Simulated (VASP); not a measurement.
# Ba3Sr (P1) in VASP: a series of runs, part 2 of 2

VASP 6.6.1.

### Step 3. Single point, r2SCAN

This run uses another cell than the first one, of 64.09 Å³/atom.

POSCAR reads:

```
Ba3Sr
1.0
   -0.0445039269      5.0155715295      4.9326337589
    5.2249894004     -0.1105135777      4.9986434097
    5.0647532268      4.9213349901      0.0497326125
Ba Sr
3 1
Direct
    0.2524100000      0.2483700000      0.2521500000
    0.7455300000      0.7566200000      0.7502000000
    0.4946900000      0.5053300000      0.5002000000
    0.9981600000      0.9968900000      0.0022300000
```

INCAR.step1 reads:

```
SYSTEM = Ba3Sr
PREC = Accurate
ENCUT = 520
ISMEAR = 1
SIGMA = 0.15
LREAL = .False.
LASPH = .True.
NELM = 60
NBANDS = 28
GGA = PE
ALGO = Normal
EDIFF = 1E-4
LWAVE = .True.
LCHARG = .False.
```

INCAR.step2 reads:

```
SYSTEM = Ba3Sr
PREC = Accurate
ENCUT = 520
EDIFF = 1E-7
ISMEAR = 1
SIGMA = 0.15
LREAL = .False.
LASPH = .True.
NELM = 60
ALGO = Normal
ISIF = 2
LWAVE = .False.
LCHARG = .True.
METAGGA = R2SCAN
LMIXTAU = .True.
LELF = .True.
LVHAR = .True.
NBANDS = 28
ISTART = 1
```

KPOINTS reads:

```
Automatic mesh
0
Gamma
  3 3 3
  0 0 0
```

Potentials or basis: VASP PAW PBE potentials, release 64 (Ba_sv, Sr_sv).

Launch:

```
cat potpaw_PBE.64/Ba_sv/POTCAR potpaw_PBE.64/Sr_sv/POTCAR > POTCAR
cp INCAR.step1 INCAR
mpirun -np 1 vasp_std > vasp.out
cp INCAR.step2 INCAR
mpirun -np 1 vasp_std > vasp.out
```

OUTCAR:

```text
SYSTEM = Ba3Sr
   PREC = Accurate
   ENCUT = 520
   EDIFF = 1E-7
   ISMEAR = 1
   LREAL = .False.
   LASPH = .True.
   NELM = 60
   ISIF = 2
   METAGGA = R2SCAN
   ISTART = 1

 ion  position               nearest neighbor table
   1  0.252  0.248  0.252-   4 4.28   3 4.29   3 4.32   4 4.37   4 4.37   3 4.42   3 4.44   4 4.46

   2  0.746  0.757  0.750-   4 4.27   3 4.28   4 4.31   3 4.35   4 4.37   3 4.39   3 4.46   4 4.52

   3  0.495  0.505  0.500-   2 4.28   1 4.29   1 4.32   2 4.35   2 4.39   1 4.42   1 4.44   2 4.46
                             4 4.92
   4  0.998  0.997  0.002-   2 4.27   1 4.28   2 4.31   1 4.37   1 4.37   2 4.37   1 4.46   2 4.52
                             3 4.92

  LATTYP: Found a triclinic cell.
 ALAT       =     7.2318160529
 B/A-ratio  =     1.3664943344
 C/A-ratio  =     0.9765367303
 COS(alpha) =     0.0142927385
 COS(beta)  =     0.5123742069
 COS(gamma) =     0.6996398147

  Lattice vectors:

 A1 = (  -5.2249894004,   0.1105135777,  -4.9986434097)
 A2 = (  -0.1157322467,   0.0162770383,  -9.8815445561)
 A3 = (  -5.0647532268,  -4.9213349901,  -0.0497326125)

Analysis of symmetry for initial positions (statically):
=====================================================================
 Subroutine PRICEL returns:
 Original cell was already a primitive cell.

 Routine SETGRP: Setting up the symmetry group for a
 triclinic supercell.

 Subroutine GETGRP returns: Found  1 space group operations
 (whereof  1 operations were pure point group operations)
 out of a pool of  2 trial point group operations.

The static configuration has the point symmetry C_1 .

Analysis of symmetry for dynamics (positions and initial velocities):
=====================================================================
 Subroutine PRICEL returns:
 Original cell was already a primitive cell.

 Routine SETGRP: Setting up the symmetry group for a
 triclinic supercell.

 Subroutine GETGRP returns: Found  1 space group operations
 (whereof  1 operations were pure point group operations)
 out of a pool of  2 trial point group operations.

The dynamic configuration has the point symmetry C_1 .

 Subroutine INISYM returns: Found  1 space group operations
 (whereof  1 operations are pure point group operations),
 and found     1 'primitive' translations

----------------------------------------------------------------------------------------

                                     Primitive cell

  volume of cell :     256.3687

  direct lattice vectors                    reciprocal lattice vectors
    -0.044503927  5.015571529  4.932633759    -0.095976981  0.097738304  0.102483829
     5.224989400 -0.110513578  4.998643410     0.093715436 -0.097456456  0.099940631
     5.064753227  4.921334990  0.049732613     0.099919278  0.101398561 -0.102201980

  length of vectors
     7.034828652  7.231816053  7.062134002     0.171076860  0.168132310  0.175244900

  position of ions in fractional coordinates (direct lattice)
     0.252410000  0.248370000  0.252150000
     0.745530000  0.756620000  0.750200000
     0.494690000  0.505330000  0.500200000
     0.998160000  0.996890000  0.002230000

  ion indices of the primitive-cell ions
   primitive index   ion index
                 1           1
                 2           2
                 3           3
[... 34 lines left out ...]
 -0.333333  0.333333  0.000000      2.000000
 -0.000000 -0.000000  0.333333      2.000000
  0.333333  0.000000  0.333333      2.000000
 -0.333333  0.000000  0.333333      2.000000
  0.000000  0.333333  0.333333      2.000000
  0.333333  0.333333  0.333333      2.000000
 -0.333333  0.333333  0.333333      2.000000
 -0.000000 -0.333333  0.333333      2.000000
  0.333333 -0.333333  0.333333      2.000000
 -0.333333 -0.333333  0.333333      2.000000
   k-points           NKPTS =     14   k-points in BZ     NKDIM =     14   number of bands    NBANDS=     28
   number of dos      NEDOS =    301   number of ions     NIONS =      4
   total plane-waves  NPLWV = 157464
   dimension x,y,z NGX =    54 NGY =   54 NGZ =   54
   dimension x,y,z NGXF=   108 NGYF=  108 NGZF=  108
   ions per type =               3   1
   NGX,Y,Z   is equivalent  to a cutoff of  12.76, 12.41, 12.71 a.u.
   NGXF,Y,Z  is equivalent  to a cutoff of  25.52, 24.83, 25.42 a.u.
 SYSTEM =  Ba3Sr
   PREC   = accura    normal or accurate (medium, high low for compatibility)
   ISTART =      1    job   : 0-new  1-cont  2-samecut
   ICHARG =      0    charge: 1-file 2-atom 10-const
   ISPIN  =      1    spin polarized calculation?
   LNONCOLLINEAR =      F non collinear calculations
   LSORBIT =      F    spin-orbit coupling
   LASPH  =      T    aspherical Exc in radial PAW
   ENCUT  =  520.0 eV  38.22 Ry    6.18 a.u.  13.08 13.45 13.13*2*pi/ulx,y,z
   NELM   =     60;   NELMIN=  2; NELMDL=  0     # of ELM steps
   EDIFF  = 0.1E-06   stopping-criterion for ELM
   LREAL  =      F    real-space projection
   EDIFFG = 0.1E-05   stopping-criterion for IOM
   NSW    =      0    number of steps for IOM
   IBRION =     -1    ionic relax: 0-MD 1-quasi-New 2-CG
   NFREE  =      0    steps in history (QN), initial steepest desc. (CG)
   ISIF   =      2    stress and relaxation
   ISYM   =      2    0-nonsym 1-usesym 2-fastsym
   POTIM  = 0.5000    time-step for ionic-motion
   TEBEG  =    0.0;   TEEND  =   0.0 temperature during run
   PSTRESS=    0.0 pullay stress
   NELECT =      40.0000    total number of electrons
   NUPDOWN=      -1.0000    fix difference up-down
   EMIN   =  10.00;   EMAX   =-10.00  energy-range for DOS
   EFERMI =   0.00;   METHOD = LEGACY
   ISMEAR =     1;   SIGMA  =   0.15  broadening in eV -4-tet -1-fermi 0-gaus
   EFERMI_NEDOS =   21; number of points for ismear=-14 and -15
   IALGO  =     38    algorithm
   IMIX   =      4    mixing-type and parameters
     AMIX     =   0.40;   BMIX     =  1.00
     AMIX_MAG =   1.60;   BMIX_MAG =  1.00
  volume/ion in A,a.u.               =      64.09       432.52
  Fermi-wavevector in a.u.,A,eV,Ry     =   0.881333  1.665477 10.568286  0.776747
  Thomas-Fermi vector in A             =   2.001814
   LORBIT       =      0    0 simple, 1 ext, 2 COOP (PROOUT), +10 PAW based schemes
   METAGGA = R2SCAN    functional components
   LHFCALC =     F    Hartree Fock is set to
   AEXX    =    0.0000 exact exchange contribution
   IVDW    =     0    specifies the selected vdW correction
   LEPSILON=     F    determine dielectric tensor
   LRPA    =     F    only Hartree local field effects (RPA)
 non-spin polarized calculation
 Methfessel and Paxton  Order N= 1 SIGMA  =   0.15
  energy-cutoff  :      520.00
  volume of cell :      256.37
 maximum number of plane-waves:      6920
 NGX is ok and might be reduce to    54
   NGX = 27   NGY = 27   NGZ = 27

 number of electron      40.0000000 magnetization

 Free energy of the ion-electron system (eV)
  ---------------------------------------------------
  ext. energy  EPLUGINS =         0.00000000
  ---------------------------------------------------
  free energy    TOTEN  =       -94.42427272 eV

  energy without entropy =      -94.44064831  energy(sigma->0) =      -94.42973125

 E-fermi :   1.6302     XC(G=0):  -7.6534

 val. band max:        1.4559624505   @ k =   0.3333   0.3333   0.3333
 cond. band min:       1.6855328012   @ k =   0.0000   0.0000   0.0000
 fundamental gap:      0.2295703507
 Fermi energy:         1.6302288185

 k-point     1 :       0.0000    0.0000    0.0000
  band No.  band energies     occupation
      1     -36.6282      2.00000
      2     -28.4567      2.00000
      3     -28.4137      2.00000
      4     -28.4024      2.00000
      5     -17.9888      2.00000
      6     -17.9738      2.00000
[... 423 lines left out ...]
     27       2.9732     -0.00000
     28       3.1752     -0.00000

------------------------ aborting loop because EDIFF is reached ----------------------------------------

  FORCE on cell =-STRESS in cart. coord.  units (eV):
  Direction    XX          YY          ZZ          XY          YZ          ZX
  --------------------------------------------------------------------------------------
  -------------------------------------------------------------------------------------
  Total       -0.7989513     -0.4525940     -0.1875059      0.7739519      0.0119124     -0.4308340
  in kB       -4.9930497     -2.8284883     -1.1718188      4.8368159      0.0744465     -2.6924991
  external PRESSURE =      -2.9977856 kB  Pullay stress =       0.0000000 kB

 VOLUME and BASIS-vectors are now :
 -----------------------------------------------------------------------------
  energy-cutoff  :      520.00
  volume of cell :      256.37
      direct lattice vectors                 reciprocal lattice vectors
    -0.044503927  5.015571529  4.932633759    -0.095976981  0.097738304  0.102483829
     5.224989400 -0.110513578  4.998643410     0.093715436 -0.097456456  0.099940631
     5.064753227  4.921334990  0.049732613     0.099919278  0.101398561 -0.102201980

 POSITION                                       TOTAL-FORCE (eV/Angst)
 -----------------------------------------------------------------------------------
      2.56357      2.47945      2.49910         0.014417     -0.054455     -0.026814
      7.71973      7.34763      7.49681        -0.031774      0.013687     -0.022891
      5.15172      4.88696      4.99097        -0.010297      0.039241      0.007387
      5.17561      4.90715      9.90677         0.027654      0.001527      0.042318
 -----------------------------------------------------------------------------------
    total drift:                               -0.000018     -0.000890     -0.000185

  FREE ENERGIE OF THE ION-ELECTRON SYSTEM (eV)
  ---------------------------------------------------
  free  energy   TOTEN  =       -94.4242727192 eV

  energy  without entropy=      -94.4406483088  energy(sigma->0) =      -94.42973125
```

Run time: 5 min. Hardware: 1 thread of Intel Xeon 6975P-C (Granite Rapids), shared host; peak memory 0.46 GiB.

What came out:

```
Free energy            : -94.4243 eV
Pressure               : -0.3 GPa
Largest force          : 0.062 eV/Å
Band gap on the k mesh : zero (filled and empty bands touch)
```

Forces on the atoms (eV/Å):
```
Ba   0.014 -0.054 -0.027
Ba  -0.032  0.014 -0.023
Ba  -0.010  0.039  0.007
Sr   0.028  0.002  0.042
```

Caveat: the k points lie up to 0.37 Å⁻¹ apart; the PAW data sets were made with another functional, which shifts forces and pressure a little; spin-orbit coupling is left out, which moves the levels of the heavy elements.

The gap in the log of VASP goes by the Fermi energy; the results here count the filled bands.